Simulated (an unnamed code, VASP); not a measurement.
# ZrSe2 in two plane-wave programs

Aim: how closely do two programs agree when they are given the same cell, functional and k mesh? The cell is taken from a series of runs on this material, whose earlier steps may have relaxed, scaled, displaced or heated it; both programs get it as it stands.

Method: plane waves, with VASP 6.6.1 beside it; PBE, in the unnamed code.

## 1. The structure

The structure is trigonal, space group P-3m1 (No. 164). The conventional cell has a = 3.799 Å, b = 3.799 Å, c = 6.824 Å, α = 90.00°, β = 90.00°, γ = 120.00°. Zr has 6 Se at 2.70 Å nearest. Nearest to Se lie 3 Zr at 2.70 Å. Farther neighbours and most contacts between anions are not listed.

## 2. VASP: relaxation of cell and atoms, PBE

The relaxed volume is the usual yardstick between codes: in a stiff, nearly cubic crystal its relative difference is about their pressure difference at one cell divided by the bulk modulus.

Lines of VASP's logs that name or quote its potential files are left out.

Input file INCAR:

```
SYSTEM = ZrSe2
PREC = Accurate
ENCUT = 500
EDIFF = 1E-07
NELM = 120
ISMEAR = 0
SIGMA = 0.02
LREAL = .FALSE.
ALGO = Normal
GGA = PE
NBANDS = 18
LASPH = .TRUE.
LORBIT = 11
LWAVE = .FALSE.
LCHARG = .FALSE.
ISIF = 3
IBRION = 2
NSW = 80
EDIFFG = -0.005
GGA_COMPAT = .FALSE.
NELMIN = 4
EFERMI = MIDGAP
KPAR = 2
```

Input file POSCAR:

```
ZrSe2
1.0
    3.7986480000      0.0000000000      0.0000000000
   -1.8993240000      3.2897260000      0.0000000000
    0.0000000000      0.0000000000      6.8239130000
Zr Se
1 2
Direct
    0.0000000000      0.0000000000      0.0000000000
    0.3333333840      0.6666667680      0.2319663220
    0.6666666160      0.3333332320      0.7680338246
```

Input file KPOINTS:

```
Automatic mesh
0
Gamma
12 12 6
0 0 0
```

The projector-augmented-wave data sets are Zr_sv and Se (PBE family, release 64).

Run with:

```bash
mpirun -np 2 vasp_std
```

Numbers of over 12 decimals in the logs are rounded to 6 here.

Log:

```text
[banner, memory and clock lines left out]
running    2 mpi-ranks, on    1 nodes
 distrk:  each k-point on    1 cores,    2 groups
 distr:  one band on    1 cores,    1 groups

 POSCAR found type information on POSCAR ZrSe
 POSCAR found :  2 types and       3 ions
 LDA part: xc-table for (Slater+PW92), standard interpolation
 POSCAR, INCAR and KPOINTS ok, starting setup
 FFT: planning ... GRIDC
 FFT: planning ... GRID_SOFT
 FFT: planning ... GRID
 WAVECAR not read
 entering main loop
       N       E                     dE             d eps       ncg     rms          rms(c)
DAV:   1     0.168482531533E+03    0.16848E+03   -0.11202E+04  3600   0.116E+03
DAV:   2    -0.110648293909E+02   -0.17955E+03   -0.17627E+03  4720   0.272E+02
DAV:   3    -0.209909718792E+02   -0.99261E+01   -0.98823E+01  5928   0.591E+01
DAV:   4    -0.212816145426E+02   -0.29064E+00   -0.29027E+00  5174   0.815E+00
DAV:   5    -0.212871197701E+02   -0.55052E-02   -0.55034E-02  5478   0.100E+00    0.127E+01
DAV:   6    -0.196608762613E+02    0.16262E+01   -0.57592E+00  4000   0.130E+01    0.505E+00
DAV:   7    -0.196056051884E+02    0.55271E-01   -0.44118E-01  4650   0.370E+00    0.255E+00
DAV:   8    -0.196019980251E+02    0.36072E-02   -0.97895E-02  4612   0.184E+00    0.452E-01
DAV:   9    -0.196032654278E+02   -0.12674E-02   -0.10032E-02  4374   0.699E-01    0.253E-01
DAV:  10    -0.196036238436E+02   -0.35842E-03   -0.10029E-03  5034   0.244E-01    0.824E-02
DAV:  11    -0.196036405786E+02   -0.16735E-04   -0.46965E-05  4634   0.395E-02    0.274E-02
DAV:  12    -0.196036627492E+02   -0.22171E-04   -0.41883E-05  3950   0.368E-02    0.114E-02
DAV:  13    -0.196036664682E+02   -0.37190E-05   -0.43856E-06  4596   0.119E-02    0.145E-03
DAV:  14    -0.196036666207E+02   -0.15254E-06   -0.45768E-07  4414   0.374E-03    0.813E-04
DAV:  15    -0.196036666145E+02    0.62175E-08   -0.37850E-08  2986   0.135E-03
   1 F= -.19603667E+02 E0= -.19603667E+02  d E =-.196037E+02
 curvature:   0.00 expect dE= 0.000E+00 dE for cont linesearch  0.000E+00
 trial: gam= 0.00000 g(F)=  0.277E-04 g(S)=  0.135E-03 ort = 0.000E+00 (trialstep = 0.100E+01)
 search vector abs. value=  0.162E-03
 bond charge predicted
       N       E                     dE             d eps       ncg     rms          rms(c)
DAV:   1    -0.196045028710E+02   -0.83625E-03   -0.26197E-02  4248   0.132E+00    0.262E-01
DAV:   2    -0.196038093148E+02    0.69356E-03   -0.21377E-03  4168   0.392E-01    0.858E-02
DAV:   3    -0.196036503728E+02    0.15894E-03   -0.58991E-04  5050   0.137E-01    0.235E-02
DAV:   4    -0.196036529644E+02   -0.25915E-05   -0.57032E-05  6272   0.424E-02    0.231E-02
DAV:   5    -0.196036586553E+02   -0.56909E-05   -0.86636E-06  6720   0.156E-02    0.843E-03
DAV:   6    -0.196036587039E+02   -0.48592E-07   -0.81491E-06  5866   0.148E-02    0.172E-03
DAV:   7    -0.196036587360E+02   -0.32123E-07   -0.36714E-07  3968   0.422E-03
   2 F= -.19603659E+02 E0= -.19603659E+02  d E =0.787847E-05
 trial-energy change:    0.000008  1 .order    0.000004   -0.000162    0.000170
 step:   0.4698(harm=  0.4893)  dis= 0.00038  next Energy=   -19.603704 (dE=-0.377E-04)
 bond charge predicted
       N       E                     dE             d eps       ncg     rms          rms(c)
DAV:   1    -0.196039386159E+02   -0.27991E-03   -0.73716E-03  4252   0.701E-01    0.139E-01
DAV:   2    -0.196037401843E+02    0.19843E-03   -0.59413E-04  4148   0.207E-01    0.454E-02
DAV:   3    -0.196036951702E+02    0.45014E-04   -0.16821E-04  5068   0.731E-02    0.127E-02
DAV:   4    -0.196036979990E+02   -0.28288E-05   -0.15531E-05  6288   0.220E-02    0.123E-02
DAV:   5    -0.196037022286E+02   -0.42297E-05   -0.25364E-06  6702   0.836E-03    0.435E-03
DAV:   6    -0.196037041587E+02   -0.19301E-05   -0.22122E-06  5902   0.771E-03    0.918E-04
DAV:   7    -0.196037041912E+02   -0.32430E-07   -0.89797E-08  2926   0.215E-03
   3 F= -.19603704E+02 E0= -.19603704E+02  d E =-.375767E-04
 curvature:  -0.24 expect dE=-0.986E-06 dE for cont linesearch -0.468E-07
 trial: gam=-0.00951 g(F)=  0.481E-08 g(S)=  0.403E-05 ort = 0.558E-05 (trialstep = 0.894E+00)
 search vector abs. value=  0.395E-05
 reached required accuracy - stopping structural energy minimisation
```

From OUTCAR (step 2):

```text
ion  position               nearest neighbor table
   1  0.000  0.000  0.000-   3 2.70   3 2.70   3 2.70   2 2.70   2 2.70   2 2.70
   2  0.333  0.667  0.232-   1 2.70   1 2.70   1 2.70
   3  0.667  0.333  0.768-   1 2.70   1 2.70   1 2.70

  LATTYP: Found a hexagonal cell.
 ALAT       =     3.7986480000
 C/A-ratio  =     1.7964057212

 Subroutine GETGRP returns: Found 12 space group operations
 (whereof 12 operations were pure point group operations)

The static configuration has the point symmetry D_3d.

 Found    100 irreducible k-points:

   k-points           NKPTS =    100   k-points in BZ     NKDIM =    100   number of bands    NBANDS=     18

   dimension x,y,z NGX =    28 NGY =   28 NGZ =   50
   dimension x,y,z NGXF=    56 NGYF=   56 NGZF=  100

   ENCUT  =  500.0 eV  36.75 Ry    6.06 a.u.   6.93  6.93 12.44*2*pi/ulx,y,z

   NELECT =      24.0000    total number of electrons

 k-points in reciprocal lattice and weights: Automatic mesh
   0.00000000  0.00000000  0.00000000       0.001
   0.08333333 -0.00000000  0.00000000       0.007
   0.16666667  0.00000000  0.00000000       0.007
   0.25000000  0.00000000  0.00000000       0.007
   0.33333333  0.00000000  0.00000000       0.007
   0.41666667  0.00000000  0.00000000       0.007
   0.50000000  0.00000000  0.00000000       0.003
   0.08333333  0.08333333  0.00000000       0.007
   0.16666667  0.08333333  0.00000000       0.014
[...]
0.33333333  0.25000000  0.50000000       0.014
   0.33333333  0.33333333  0.50000000       0.002

 average (electrostatic) potential at core
       1 -81.1959       2 -54.2725       3 -54.2725

 E-fermi :   3.4732

 k-point     1 :       0.0000    0.0000    0.0000
  band No.  band energies     occupation
    ...
      8       0.7665      2.00000
      9       0.7665      2.00000
     10       2.8011      2.00000
     11       3.2713      2.00000
     12       3.2713      2.00000
     13       4.3843      0.00000
     14       4.3843      0.00000
     15       4.8065      0.00000
     16       7.6523      0.00000
     17       7.6523      0.00000
    ...

 k-point     2 :       0.0833   -0.0000    0.0000
  band No.  band energies     occupation
    ...
      8       0.6213      2.00000
      9       0.8006      2.00000
     10       2.6894      2.00000
     11       2.8888      2.00000
     12       3.0165      2.00000
     13       4.4535      0.00000
     14       4.6570      0.00000
     15       4.9407      0.00000
     16       7.3020      0.00000
     17       7.6125      0.00000
    ...

 k-point     3 :       0.1667    0.0000    0.0000
  band No.  band energies     occupation
    ...
      8       0.3384      2.00000
      9       0.8814      2.00000
     10       1.6596      2.00000
     11       2.6052      2.00000
     12       2.9164      2.00000
     13       4.3392      0.00000
     14       5.1037      0.00000
     15       5.2427      0.00000
     16       7.0593      0.00000
     17       7.5742      0.00000
    ...

  Total       -0.0061736     -0.0061736      0.0132106     -0.0000000      0.0000000     -0.0000000
  in kB       -0.1158561     -0.1158561      0.2479150     -0.0000000      0.0000000     -0.0000000
  external PRESSURE =       0.0054009 kB  Pullay stress =       0.0000000 kB

  energy-cutoff  :      500.00
  volume of cell :       85.37
      direct lattice vectors                 reciprocal lattice vectors
     3.799885704  0.000000000  0.000000000     0.263165810  0.151938836  0.000000000
    -1.899942852  3.290797883  0.000000000     0.000000000  0.303877672  0.000000000
    -0.000000000  0.000000000  6.827434400     0.000000000  0.000000000  0.146467903

 POSITION                                       TOTAL-FORCE (eV/Angst)
 -----------------------------------------------------------------------------------
      0.00000      0.00000      0.00000        -0.000000      0.000000      0.000000
     -0.00000      2.19387      1.58412         0.000000     -0.000000     -0.000223
      1.89994      1.09693      5.24332        -0.000000      0.000000      0.000223
 -----------------------------------------------------------------------------------
    total drift:                               -0.000000     -0.000000     -0.000380

  FREE ENERGIE OF THE ION-ELECTRON SYSTEM (eV)
  ---------------------------------------------------
  free  energy   TOTEN  =       -19.6037041912 eV

  energy  without entropy=      -19.6037041912  energy(sigma->0) =      -19.60370419

 reached required accuracy - stopping structural energy minimisation

 total charge
# of ion       s       p       d       tot
------------------------------------------
    1        2.167   6.005   1.440   9.613
    2        1.462   2.395   0.026   3.883
    3        1.462   2.395   0.026   3.883
--------------------------------------------------
tot          5.091  10.795   1.492  17.378

[... 3 further parts left out ...]
```

## 3. The unnamed code: relaxation of cell and atoms, PBE

The unnamed code runs on its default PAW (the set named soft_2) files.

The same cell, functional, mesh and smearing now go to the unnamed code, which takes its cutoff from its data sets.

Input file input.yaml:

```yaml
crystal:
  lattice:
    - [3.7986483111, 0.0, 0.0]
    - [-1.8993241555, 3.2897259374, 0.0]
    - [0.0, 0.0, 6.8239134931]
  atoms:
    - { symbol: Zr, position: [0.0, 0.0, 0.0] }
    - { symbol: Se, position: [0.3333333333, 0.6666666667, 0.2319662788] }
    - { symbol: Se, position: [0.6666666667, 0.3333333333, 0.7680337212] }
kpoints:
  mp_grid: { grid: [12, 12, 6] }
hamiltonian:
  xc: pbe
scf:
  occupations: { method: gaussian, width: 0.02 }
output:
  forces: true
  stress: true
  eigenvalues: true
  write_density: true
  write_potential: true
  elf: true
  volumetric_format: npy
relax:
  adjacent_minimum: "off"
  f_tol: 0.005
  max_steps: 80
  cell: { stress_tol: 0.05 }
```

Run with:

```bash
dft run input.yaml --threads 8 --pin off --max-ram 14336MiB --backend cpu --events-out ev --progress --plain --runs-dir out
```

Log:

```text
Engine: dft, aarch64-unknown-linux-gnu
Pseudopotentials: kind: paw
Pseudopotential: Zr, paw, valence charge 12, recommended cutoff 420 eV (normal), Zr.paw
Pseudopotential: Se, paw, valence charge 16, recommended cutoff 420 eV (normal), Se.paw
Functional definition: PBE
  parameter kappa = 0.804
  parameter beta = 0.066725
  exchange = pbe_x(kappa = kappa, mu = beta*pi^2/3)
  correlation = pbe_c(beta = beta)
Crystal: 3 atoms, lattice volume = 85.275 Å³
Basis set: ecut = 420 eV, 1643 PW (Γ), exchange–correlation on 54×54×96 points (8 copies of the dense FFT grid, shifted against one another)
Bands: 27, of which v1, the nominal top of the filled ones, is band 22 counted from 1 (21 counted from 0)
Symmetry: 12 space group operations
Space group: P-3m1 (ITA 164), of the structure as read, at distance tolerance 4.4e-5 Å
k-points: 100 of 864
Non-local potential: Zr, projectors of the file, l = 0: 3, l = 1: 2, l = 2: 2, l = 3: 2
Non-local potential: Se, projectors of the file, l = 0: 2, l = 1: 2, l = 2: 3, l = 3: 1
PAW form: soft (Blöchl's): semilocal exchange-correlation on the pseudo side does not see the compensation charge
PAW one-centre angular grid: Zr, 590 points (default); XC on 64 Gauss nodes
PAW one-centre angular grid: Se, 590 points (default); XC on 64 Gauss nodes
Initial density: superposition of atomic densities (neutral atoms: chi_scale 0, normalization atom), corrected by the library's trained network
Initial wavefunctions: pseudopotential atomic-orbital guess
Functional: x = pbe(κ = 0.804, μ = 0.219515), c = pbe(β = 0.066725)
SCF iter   1: F=—  HF=-15126.074488 eV  |F-HF|=—  |Δ(HF+E_count)|=         —  Δρ=1.21e-3  dr2=1.52e-3  ethr=1.77e-3  ⟨swp⟩=6.4  Hψ=10961  notcnv=0
preconditioner: auto → Resta (q_TF=auto, 2.443 Å⁻¹)  ε∞=5.3  [insulator: Δε(μ)=0.416 eV  Ē_g=7.767 eV  σ=0.020 eV  W_gap=1.00  n_scr=22 (ndim 8)  ℏωp=16.1 eV  f_vac=0.161  D(μ)=0.00/eV (n_scr^D=0)  ε∞_Penn≈5.3]
SCF iter   2: F=—  HF=-15126.074365 eV  |F-HF|=—  |Δ(HF+E_count)|=   1.23e-4  Δρ=6.67e-4  dr2=1.95e-4  ethr=3.46e-6  ⟨swp⟩=2.1  Hψ=6022  notcnv=0  defer=75
SCF iter   3: F=—  HF=-15126.074539 eV  |F-HF|=—  |Δ(HF+E_count)|=   1.74e-4  Δρ=3.11e-4  dr2=6.58e-5  ethr=4.42e-7  ⟨swp⟩=3.0  Hψ=4805  notcnv=0  defer=77
SCF iter   4: F=—  HF=-15126.074607 eV  |F-HF|=—  |Δ(HF+E_count)|=   6.79e-5  Δρ=6.12e-5  dr2=5.21e-6  ethr=1.50e-7  ⟨swp⟩=2.0  Hψ=3286  notcnv=0  defer=77
SCF iter   5: F=—  HF=-15126.074615 eV  |F-HF|=—  |Δ(HF+E_count)|=   7.62e-6  Δρ=2.19e-5  dr2=5.57e-7  ethr=1.18e-8  ⟨swp⟩=2.0  Hψ=3294  notcnv=0  defer=77
SCF iter   6: F=-15126.074616 eV  HF=-15126.074616 eV  |F-HF|=5.22e-8  |Δ(HF+E_count)|=   1.16e-6  Δρ=5.47e-6  dr2=3.10e-8  ethr=2.27e-10  ⟨swp⟩=12.3  Hψ=21114  notcnv=0
SCF 1 converged in 6 iterations: F = -15126.074616 eV  dr2 = 3.10e-8
  Residual-converged pass: ⟨swp⟩=1.0  Hψ=3100  notcnv=0  max |occ|·‖R‖ = 7.0e-9 eV (tolerance 1.0e-8 eV)  dr2=3.10e-8  dr2_onsite=8.32e-9  max |Δocc| = 1.5e-55
  greatest PAW one-centre occupation: 1.000 electrons in one spin orbital (limit 2), on the Se atom at site 2 (counted from 0), in its partial waves of l = 2
relax step   1: F+E_penalty+E_count = -15126.07461583 eV  Δ(F+E_penalty+E_count) = +0.000e0 eV  max|allowed force component| = 5.167e-4 eV/Å  Δτ_max = 0.0000 Å  P = +0.011 GPa  Ω = 85.275 Å³  (6 SCF iters, dr2 threshold 1.00e-7 eV, accepted)
Initial density: handed on by an earlier stage of this run
Initial wavefunctions: pseudopotential atomic-orbital guess (no wavefunctions were taken with the density)
iter 1 solved again at ethr=8.83e-8 eV; its pass at ethr=3.10e-3 eV (dr2=3.89e-5 eV) is discarded
SCF iter   1: F=—  HF=-15126.074635 eV  |F-HF|=—  |Δ(HF+E_count)|=         —  Δρ=5.55e-6  dr2=3.44e-8  ethr=8.83e-8  ⟨swp⟩=3.3  Hψ=18381  notcnv=0
preconditioner: auto → Resta (q_TF=auto, 2.443 Å⁻¹)  ε∞=5.3  [insulator: Δε(μ)=0.406 eV  Ē_g=7.758 eV  σ=0.020 eV  W_gap=1.00  n_scr=22 (ndim 8)  ℏωp=16.1 eV  f_vac=0.162  D(μ)=0.00/eV (n_scr^D=0)  ε∞_Penn≈5.3]
SCF iter   2: F=—  HF=-15126.074616 eV  |F-HF|=—  |Δ(HF+E_count)|=   1.94e-5  Δρ=3.67e-6  dr2=1.65e-8  ethr=7.81e-11  ⟨swp⟩=3.6  Hψ=5870  notcnv=0
SCF iter   3: F=—  HF=-15126.074616 eV  |F-HF|=—  |Δ(HF+E_count)|=   2.73e-8  Δρ=1.81e-6  dr2=5.27e-9  ethr=3.75e-11  ⟨swp⟩=2.0  Hψ=3362  notcnv=0
SCF iter   4: F=—  HF=-15126.074616 eV  |F-HF|=—  |Δ(HF+E_count)|=   9.62e-9  Δρ=5.43e-7  dr2=6.44e-10  ethr=1.20e-11  ⟨swp⟩=2.0  Hψ=3500  notcnv=0
SCF iter   5: F=—  HF=-15126.074616 eV  |F-HF|=—  |Δ(HF+E_count)|=  6.62e-10  Δρ=2.71e-7  dr2=6.85e-11  ethr=1.46e-12  ⟨swp⟩=2.0  Hψ=3422  notcnv=0
SCF iter   6: F=-15126.074616 eV  HF=-15126.074616 eV  |F-HF|=5.46e-12  |Δ(HF+E_count)|=  1.38e-10  Δρ=6.58e-8  dr2=3.09e-12  ethr=1.00e-12  ⟨swp⟩=6.0  Hψ=12256  notcnv=0
SCF 2 converged in 6 iterations: F = -15126.074616 eV  dr2 = 3.09e-12
relax step   2: F+E_penalty+E_count = -15126.07461584 eV  Δ(F+E_penalty+E_count) = -1.429e-8 eV  max|allowed force component| = 4.693e-4 eV/Å  Δτ_max = 0.0000 Å  P = +0.011 GPa  Ω = 85.275 Å³  stress off target by 3.85e-2 GPa  SCF on the basis re-selected at this cell (its energy is not comparable with the rows above)  (6 SCF iters)
basis re-selected at this cell: Δ(F+E_penalty+E_count) = -1.429e-8 eV, ΔP = +0.000 GPa vs the last step (what re-selecting the basis moved, of the pressure what is left beyond the Pulay correction that the steps carried, after the strain that the cell walked since its last selection, with what the two solves' SCF thresholds leave and, on support functions, any second-order correction that the steps lacked; it is no m [...]
SCF converged after 6 iterations
Free energy (F): -15126.074616 eV
Harris-Foulkes:  -15126.074616 eV  (|F-HF|=5.46e-12)
Internal energy: -15126.074616 eV  (E = F + TS)
E sigma→0 (E₀):  -15126.074616 eV
Fermi energy:    7.531343 eV
--- Per-component energies (eV) ---
  E_band       = -954.839074
  E_kinetic    = 569.070302
  E_local      = -6499.384590  (includes V_loc(G=0)·N_el)
  E_nonlocal   = -1114.069907
  E_hartree    = 3058.961118
  E_xc         = -370.693341
  E_vxc        = -387.954050  (∫ρ·V_xc dr)
  E_paw        = -6775.307962  (= ΣΔE_a)
  E_vpaw       = 359.578120  (= ΣTr[D̂ρ^β])
  E_aug_tail   = -0.001165  (compensation charges beyond the density's cutoff)
  E_ewald      = -3994.649071
  E_smearing   = -0.000000  (= −TS)
  E_closure    = -0.000000  (closes the sum)
  Σ components = -15126.074616   (vs F -15126.074616, Δ=0.00e0)
--- Forces (eV/Å), atoms counted from 1 ---
  atom   1  Zr     0.00000000    -0.00000000     0.00000000
  atom   2  Se     0.00000000    -0.00000000     0.00046933
  atom   3  Se    -0.00000000     0.00000000    -0.00046933
  max |Σ_I F_I| component: 6.94e-18 eV/Å
--- Stress (GPa, compression-positive) ---
       -0.003089      -0.000000      -0.000000
       -0.000000      -0.003089       0.000000
       -0.000000       0.000000       0.038519
  P = ⅓ Tr σ = 0.0108 GPa (0.108 kbar)
--- Band table (eV; the first three rows and the last of 100) ---
  k-point 0: bands = [... 18 lower, 4.8217, 6.8589, 7.3288, 7.3288, 8.4442, 8.4442, 8.8672, 11.7153, ... 1 higher]
  k-point 1: bands = [... 18 lower, 4.8251, 6.5318, 7.3153, 7.3153, 8.4422, 8.4422, 8.9996, 11.7502, ... 1 higher]
  k-point 2: bands = [... 18 lower, 4.8321, 5.9368, 7.2887, 7.2887, 8.4382, 8.4382, 9.1610, 11.8213, ... 1 higher]
  k-point 99: bands = [... 18 lower, 3.9868, 5.2296, 5.2821, 5.2821, 9.1814, 9.6144, 9.6144, 11.9736, ... 1 higher]
--- Relaxed structure (1 steps of the walk, 1 accepted, 1 SCFs on fresh bases) ---
  F+E_penalty+E_count = -15126.07461584 eV   max|allowed force component| = 4.693e-4 eV/Å   (the final SCF, on the basis selected at the relaxed cell)
  cell:  # Å, volume = 85.2751 Å³
    - [3.798648, -2.8867528446409557e-11, 0.0]
    - [-1.899324, 3.289726, 0.0]
    - [0.0, 0.0, 6.8239134931]
  atoms:
    - { symbol: Zr, position: [0.0, 0.0, 0.0] }
    - { symbol: Se, position: [0.333333, 0.666667, 0.231966] }
    - { symbol: Se, position: [0.666667, 0.333333, 0.7680337212] }
```

Wall time 3.2 s (8 threads of Arm Neoverse V2, shared host); peak memory 0.59 GiB.

The column dr2 measures how far the density is from self-consistency, as an energy; F and HF (Harris–Foulkes) agree once it is small.

## 4. Comparison

Known differences besides the potentials themselves: the data sets hold 44 valence electrons in the unnamed code (on its default PAW (the set named soft_2) files) and 24 in VASP; the cutoff is 420 eV in the unnamed code and 500 eV in VASP; the unnamed code adds a Pulay correction to the stress that steers its cell, VASP none. Total energies have different zeros and are not compared.

The two programs side by side:

| quantity | unnamed code | VASP | difference |
| --- | --- | --- | --- |
| volume (Å³) | 85.28 | 85.37 | -0.12 % |
| edge a after relaxation, in the typed setting (Å) | 3.799 | 3.800 | -0.03 % |
| edge c after relaxation, in the typed setting (Å) | 6.824 | 6.827 | -0.05 % |

(Part 1 of 2 ends here.)

[Lines on the potential files, build, host, timing and source positions are cut from VASP's logs without a mark.]

[Logs are printed without paths, hosts, clocks, repeated set-up lines and the standing remarks that a program may print on its own settings, such as how far it seeks lower states.]

[Hosts, paths, dates, database ids (printed as entryN), source tags and the programs' standing remarks are cut or masked in the printed files.]

[VASP runs that did not converge can be left out without a line of their own.]
